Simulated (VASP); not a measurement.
# ZrV2 (Fd-3m) in VASP: further runs

ZrV2 is run at these levels: PBEsol; tasks: single point.

Program: VASP 6.6.1. These are calculated values, not measurements. Logs are shortened: lines on timing, memory, paths and dates and some standing lists are left out, and cuts for length are marked.

## 1. The cell of the first run

It takes space group Fd-3m (No. 227, cubic). Conventional cell: a = 7.430 Å, b = 7.430 Å, c = 7.430 Å, α = 90.00°, β = 90.00°, γ = 90.00°. Within 3.5 Å of V (site symmetry -3m) lie 6 V at 2.63 Å and 6 Zr at 3.08 Å. Within 4.1 Å of Zr (site symmetry -43m) lie 12 V at 3.08 Å and 4 Zr at 3.22 Å.

## 2. Single point, PBEsol, collinear spin, zero start

The input, INCAR:

```
SYSTEM = ZrV2
ALGO = Normal
EDIFF = 1E-6
ENCUT = 520
GGA = PS
ISIF = 2
ISMEAR = -1
ISPIN = 2
LASPH = .TRUE.
LCHARG = .FALSE.
LMAXMIX = 4
LORBIT = 11
LREAL = .FALSE.
LWAVE = .FALSE.
MAGMOM = 0 0 0 0 0 0
NBANDS = 51
NELM = 150
NUPDOWN = 0.0
PREC = Accurate
SIGMA = 0.1
```

The input, KPOINTS:

```
k-points
0
G
  6 6 6
  0 0 0
```

The input, POSCAR:

```
ZrV2
1.0
    0.0000000000      3.7150000000      3.7150000000
    3.7150000000      0.0000000000      3.7150000000
    3.7150000000      3.7150000000      0.0000000000
V Zr
4 2
Direct
    0.1250000000      0.1250000000      0.1250000000
    0.6250000000      0.1250000000      0.1250000000
    0.1250000000      0.1250000000      0.6250000000
    0.1250000000      0.6250000000      0.1250000000
    0.5000000000      0.5000000000      0.5000000000
    0.7500000000      0.7500000000      0.7500000000
```

Potentials or basis: VASP PAW PBE potentials, release 64 (V_sv, Zr_sv).

The run is started by

```sh
$ cat potpaw_PBE.64/V_sv/POTCAR potpaw_PBE.64/Zr_sv/POTCAR > POTCAR
$ mpirun -np 1 vasp_std > vasp.out
```

OUTCAR:

```text
SYSTEM = ZrV2
   EDIFF = 1E-6
   ENCUT = 520
   GGA = PS
   ISIF = 2
   ISMEAR = -1
   ISPIN = 2
   LASPH = .TRUE.
   LORBIT = 11
   LREAL = .FALSE.
   NELM = 150
   NUPDOWN = 0.0
   PREC = Accurate

 ion  position               nearest neighbor table
   1  0.125  0.125  0.125-   2 2.63   3 2.63   4 2.63   3 2.63   4 2.63   2 2.63   6 3.08   5 3.08
                             6 3.08   5 3.08   6 3.08   5 3.08
   2  0.625  0.125  0.125-   1 2.63   3 2.63   4 2.63   1 2.63   3 2.63   4 2.63   5 3.08   6 3.08
                             5 3.08   5 3.08   6 3.08   6 3.08
   3  0.125  0.125  0.625-   1 2.63   1 2.63   2 2.63   4 2.63   4 2.63   2 2.63   6 3.08   5 3.08
                             6 3.08   5 3.08   6 3.08   5 3.08
   4  0.125  0.625  0.125-   1 2.63   3 2.63   1 2.63   2 2.63   3 2.63   2 2.63   5 3.08   6 3.08
                             5 3.08   6 3.08   6 3.08   5 3.08
   5  0.500  0.500  0.500-   1 3.08   3 3.08   4 3.08   1 3.08   2 3.08   3 3.08   1 3.08   2 3.08
                             4 3.08   2 3.08   3 3.08   4 3.08   6 3.22   6 3.22   6 3.22   6 3.22
   6  0.750  0.750  0.750-   2 3.08   3 3.08   4 3.08   1 3.08   2 3.08   4 3.08   1 3.08   2 3.08
                             3 3.08   1 3.08   3 3.08   4 3.08   5 3.22   5 3.22   5 3.22   5 3.22

  LATTYP: Found a face centered cubic cell.
 ALAT       =     7.4300000000

  Lattice vectors:

 A1 = (   0.0000000000,   3.7150000000,   3.7150000000)
 A2 = (   3.7150000000,   0.0000000000,   3.7150000000)
 A3 = (   3.7150000000,   3.7150000000,   0.0000000000)

Analysis of symmetry for initial positions (statically):
=====================================================================
 Subroutine PRICEL returns:
 Original cell was already a primitive cell.

 Routine SETGRP: Setting up the symmetry group for a
 face centered cubic supercell.

 Subroutine GETGRP returns: Found 48 space group operations
 (whereof 24 operations were pure point group operations)
 out of a pool of 48 trial point group operations.

The static configuration has the point symmetry T_d .
 The point group associated with its full space group is O_h .

Analysis of symmetry for dynamics (positions and initial velocities):
=====================================================================
 Subroutine PRICEL returns:
 Original cell was already a primitive cell.

 Routine SETGRP: Setting up the symmetry group for a
 face centered cubic supercell.

 Subroutine GETGRP returns: Found 48 space group operations
 (whereof 24 operations were pure point group operations)
 out of a pool of 48 trial point group operations.

The dynamic configuration has the point symmetry T_d .
 The point group associated with its full space group is O_h .

Analysis of structural, dynamic, and magnetic symmetry:
=====================================================================
 Subroutine PRICEL returns:
 Original cell was already a primitive cell.

 Routine SETGRP: Setting up the symmetry group for a
 face centered cubic supercell.

 Subroutine GETGRP returns: Found 48 space group operations
 (whereof 24 operations were pure point group operations)
 out of a pool of 48 trial point group operations.

The overall configuration has the point symmetry T_d .
 The point group associated with its full space group is O_h .

 Subroutine INISYM returns: Found 48 space group operations
 (whereof 24 operations are pure point group operations),
 and found     1 'primitive' translations

----------------------------------------------------------------------------------------

                                     Primitive cell

  volume of cell :     102.5431

  direct lattice vectors                    reciprocal lattice vectors
     0.000000000  3.715000000  3.715000000    -0.134589502  0.134589502  0.134589502
     3.715000000  0.000000000  3.715000000     0.134589502 -0.134589502  0.134589502
     3.715000000  3.715000000  0.000000000     0.134589502  0.134589502 -0.134589502

  length of vectors
     5.253803384  5.253803384  5.253803384     0.233115856  0.233115856  0.233115856

  position of ions in fractional coordinates (direct lattice)
     0.125000000  0.125000000  0.125000000
     0.625000000  0.125000000  0.125000000
     0.125000000  0.125000000  0.625000000
     0.125000000  0.625000000  0.125000000
     0.500000000  0.500000000  0.500000000
[... 56 lines left out ...]
   number of dos      NEDOS =    301   number of ions     NIONS =      6
   total plane-waves  NPLWV =  64000
   dimension x,y,z NGX =    40 NGY =   40 NGZ =   40
   dimension x,y,z NGXF=    80 NGYF=   80 NGZF=   80
   ions per type =               4   2
   NGX,Y,Z   is equivalent  to a cutoff of  12.66, 12.66, 12.66 a.u.
   NGXF,Y,Z  is equivalent  to a cutoff of  25.31, 25.31, 25.31 a.u.
 SYSTEM =  ZrV2
   PREC   = accura    normal or accurate (medium, high low for compatibility)
   ISTART =      0    job   : 0-new  1-cont  2-samecut
   ICHARG =      2    charge: 1-file 2-atom 10-const
   ISPIN  =      2    spin polarized calculation?
   LNONCOLLINEAR =      F non collinear calculations
   LSORBIT =      F    spin-orbit coupling
   LASPH  =      T    aspherical Exc in radial PAW
   ENCUT  =  520.0 eV  38.22 Ry    6.18 a.u.   9.77  9.77  9.77*2*pi/ulx,y,z
   NELM   =    150;   NELMIN=  2; NELMDL= -5     # of ELM steps
   EDIFF  = 0.1E-05   stopping-criterion for ELM
   LREAL  =      F    real-space projection
   EDIFFG = 0.1E-04   stopping-criterion for IOM
   NSW    =      0    number of steps for IOM
   IBRION =     -1    ionic relax: 0-MD 1-quasi-New 2-CG
   NFREE  =      0    steps in history (QN), initial steepest desc. (CG)
   ISIF   =      2    stress and relaxation
   ISYM   =      2    0-nonsym 1-usesym 2-fastsym
   POTIM  = 0.5000    time-step for ionic-motion
   TEBEG  =    0.0;   TEEND  =   0.0 temperature during run
   PSTRESS=    0.0 pullay stress
   NELECT =      76.0000    total number of electrons
   NUPDOWN=       0.0000    fix difference up-down
   EMIN   =  10.00;   EMAX   =-10.00  energy-range for DOS
   EFERMI =   0.00;   METHOD = LEGACY
   ISMEAR =    -1;   SIGMA  =   0.10  broadening in eV -4-tet -1-fermi 0-gaus
   EFERMI_NEDOS =   21; number of points for ismear=-14 and -15
   IALGO  =     38    algorithm
   IMIX   =      4    mixing-type and parameters
     AMIX     =   0.40;   BMIX     =  1.00
     AMIX_MAG =   1.60;   BMIX_MAG =  1.00
  volume/ion in A,a.u.               =      17.09       115.33
  Fermi-wavevector in a.u.,A,eV,Ry     =   1.481530  2.799686 29.863864  2.194932
  Thomas-Fermi vector in A             =   2.595429
   LORBIT       =     11    0 simple, 1 ext, 2 COOP (PROOUT), +10 PAW based schemes
   GGA     = PS    functional components
   LHFCALC =     F    Hartree Fock is set to
   AEXX    =    0.0000 exact exchange contribution
   IVDW    =     0    specifies the selected vdW correction
   LEPSILON=     F    determine dielectric tensor
   LRPA    =     F    only Hartree local field effects (RPA)
 spin polarized calculation
  energy-cutoff  :      520.00
  volume of cell :      102.54
 maximum number of plane-waves:      2788
   NGX = 19   NGY = 19   NGZ = 19

 number of electron      75.9999994 magnetization      -0.0000000

 number of electron      75.9999994 magnetization       0.0000000

 Free energy of the ion-electron system (eV)
  ---------------------------------------------------
  ext. energy  EPLUGINS =         0.00000000
  ---------------------------------------------------
  free energy    TOTEN  =       -56.43404293 eV

  energy without entropy =      -56.00957964  energy(sigma->0) =      -56.22181129

 E-fermi :   8.6863     XC(G=0): -12.1111

 val. band max:        8.6679000280   @ k =  -0.3333   0.5000   0.1667
 cond. band min:       8.6871930387   @ k =  -0.3333   0.5000   0.1667
 fundamental gap:      0.0192930108
 Fermi energy:         8.6862703095

 spin component 1

 k-point     1 :       0.0000    0.0000    0.0000
  band No.  band energies     occupation
      1     -54.6586      1.00000
      2     -54.5089      1.00000
      3     -54.5089      1.00000
      4     -54.5089      1.00000
      5     -39.1949      1.00000
      6     -39.1043      1.00000
[... 837 lines left out ...]
     49      11.5917      0.00000
     50      11.5917      0.00000
 Fermi energy:         8.6862704941

 spin component 2

 k-point     1 :       0.0000    0.0000    0.0000
  band No.  band energies     occupation
      1     -54.6586      1.00000
      2     -54.5089      1.00000
      3     -54.5089      1.00000
      4     -54.5089      1.00000
      5     -39.1949      1.00000
      6     -39.1043      1.00000
[... 837 lines left out ...]
     49      11.5917      0.00000
     50      11.5917      0.00000
 [bands above 50 left out]

------------------------ aborting loop because EDIFF is reached ----------------------------------------

  FORCE on cell =-STRESS in cart. coord.  units (eV):
  Direction    XX          YY          ZZ          XY          YZ          ZX
  --------------------------------------------------------------------------------------
  -------------------------------------------------------------------------------------
  Total       -5.4392993     -5.4392993     -5.4392993      0.0000000      0.0000000      0.0000000
  in kB      -84.9859411    -84.9859411    -84.9859411      0.0000000      0.0000000      0.0000000
  external PRESSURE =     -84.9859411 kB  Pullay stress =       0.0000000 kB

 VOLUME and BASIS-vectors are now :
 -----------------------------------------------------------------------------
  energy-cutoff  :      520.00
  volume of cell :      102.54
      direct lattice vectors                 reciprocal lattice vectors
     0.000000000  3.715000000  3.715000000    -0.134589502  0.134589502  0.134589502
     3.715000000  0.000000000  3.715000000     0.134589502 -0.134589502  0.134589502
     3.715000000  3.715000000  0.000000000     0.134589502  0.134589502 -0.134589502

 POSITION                                       TOTAL-FORCE (eV/Angst)
 -----------------------------------------------------------------------------------
      0.92875      0.92875      0.92875         0.000000     -0.000000      0.000000
      0.92875      2.78625      2.78625         0.000000     -0.000000      0.000000
      2.78625      2.78625      0.92875         0.000000     -0.000000      0.000000
      2.78625      0.92875      2.78625         0.000000     -0.000000      0.000000
      3.71500      3.71500      3.71500        -0.000000     -0.000000     -0.000000
      5.57250      5.57250      5.57250         0.000000      0.000000      0.000000
 -----------------------------------------------------------------------------------
    total drift:                                0.000000     -0.000000      0.000000

  FREE ENERGIE OF THE ION-ELECTRON SYSTEM (eV)
  ---------------------------------------------------
  free  energy   TOTEN  =       -56.4340429348 eV

  energy  without entropy=      -56.0095796381  energy(sigma->0) =      -56.22181129

 total charge

# of ion       s       p       d       tot
------------------------------------------
    1        2.347   6.180   3.060  11.588
    2        2.347   6.180   3.060  11.588
    3        2.347   6.180   3.060  11.588
    4        2.347   6.180   3.060  11.588
    5        2.220   5.972   1.613   9.805
    6        2.220   5.972   1.613   9.805
--------------------------------------------------
tot         13.828  36.667  15.467  65.962

 magnetization (x)

# of ion       s       p       d       tot
------------------------------------------
    1        0.000   0.000   0.000   0.000
    2        0.000   0.000   0.000   0.000
    3        0.000   0.000   0.000   0.000
    4        0.000   0.000   0.000   0.000
    5       -0.000   0.000  -0.000  -0.000
    6       -0.000   0.000  -0.000  -0.000
--------------------------------------------------
tot         -0.000   0.000  -0.000  -0.000
```

Wall time 5.1 min (1 thread of Oxide Virtual Turin-like, shared host); peak memory 0.32 GiB.

What came out:

```yaml
Free_energy: -56.4340 eV
Pressure: -8.5 GPa
Net_moment: 0.00 μB per cell
Valence_electrons_inside_the_program's_atomic_spheres: V 11.59; Zr 9.80
```

Caveat: the PAW data sets were made with another functional, which shifts forces and pressure a little; the total moment is fixed, so each spin has its own Fermi level.

## 3. Single point, PBEsol, collinear spin, ferromagnetic start

The input, INCAR:

```
SYSTEM = ZrV2
ALGO = Normal ; EDIFF = 1E-6
ENCUT = 520 ; GGA = PS
ISIF = 2 ; ISMEAR = -1
ISPIN = 2 ; LASPH = .True.
LCHARG = .False. ; LMAXMIX = 4
LORBIT = 11 ; LREAL = .False.
LWAVE = .False. ; MAGMOM = 0.3 0.3 0.3 0.3 0 0
NBANDS = 51 ; NELM = 150
NUPDOWN = 1.2 ; PREC = Accurate
SIGMA = 0.1
```

The input, KPOINTS:

```
k-points
0
Gamma
  6 6 6
  0 0 0
```

POSCAR is that of step 2.

Potentials or basis: VASP PAW PBE potentials, release 64 (V_sv, Zr_sv).

The run is started by

```sh
$ cat potpaw_PBE.64/V_sv/POTCAR potpaw_PBE.64/Zr_sv/POTCAR > POTCAR
$ mpirun -np 1 vasp_std > vasp.out
```

Run time: 5.4 min. Hardware: 1 thread of Oxide Virtual Turin-like, shared host; peak memory 0.32 GiB.

It converged, with:

```
Free energy                                           : -56.4234 eV
Pressure                                              : -8.3 GPa
Net moment                                            : 1.20 μB per cell
Site moments                                          : V +0.19; Zr +0.05 μB
Valence electrons inside the program's atomic spheres : V 11.59; Zr 9.80
```

Caveat: the PAW data sets were made with another functional, which shifts forces and pressure a little; the total moment is fixed, so each spin has its own Fermi level.

## 4. Single point, PBEsol, collinear spin, ferromagnetic start

The input, INCAR:

```
  PREC = Accurate
  ENCUT = 520
  EDIFF = 1E-6
  ISMEAR = -1
  SIGMA = 0.1
  LREAL = False
  LASPH = True
  NELM = 150
  ALGO = Normal
  ISIF = 2
  LWAVE = False
  LCHARG = True
  ISPIN = 2
  MAGMOM = 0.6 0.6 0.6 0.6 0 0
  LORBIT = 11
  NUPDOWN = 2.4
  LMAXMIX = 4
  GGA = PS
  LELF = True
  LVHAR = True
  NBANDS = 51
```

The input, KPOINTS:

```
regular mesh
0
Gamma
  6 6 6
```

POSCAR is that of step 3.

The run is started by

```sh
$ cat potpaw_PBE.64/V_sv/POTCAR potpaw_PBE.64/Zr_sv/POTCAR > POTCAR
$ mpirun -np 1 vasp_std > vasp.out
```

It took 5.3 min on 1 thread of Oxide Virtual Turin-like, shared host; peak memory 0.32 GiB.

The run converged. Its results:

| Quantity | Value |
| --- | --- |
| Free energy | -56.3839 eV |
| Pressure | -7.8 GPa |
| Net moment | 2.40 μB per cell |
| Site moments | V +0.37; Zr +0.10 μB |
| Valence electrons inside the program's atomic spheres | V 11.59; Zr 9.80 |

Caveat: the PAW data sets were made with another functional, which shifts forces and pressure a little; the total moment is fixed, so each spin has its own Fermi level.

## 5. The runs side by side

| spin | fixed moment (μB) | pressure (GPa) | moment (μB) |
| --- | --- | --- | --- |
| collinear, zero start | 0.0 | -8.5 | 0.00 |
| collinear, ferromagnetic start | 1.2 | -8.3 | 1.20 |
| collinear, ferromagnetic start | 2.4 | -7.8 | 2.40 |

Alike in all rows: task single point; level PBEsol; potentials or basis VASP PAW PBE potentials, release 64 (V_sv, Zr_sv); cell as given; k mesh 6 × 6 × 6; cutoff (eV) 520; smearing fermi-dirac 0.1 eV.

Caveats: the PAW data sets were made with another functional, which shifts forces and pressure a little; the total moment is fixed, so each spin has its own Fermi level.

Total energies depend on the potentials used, so only differences within one code and one set of settings carry meaning.
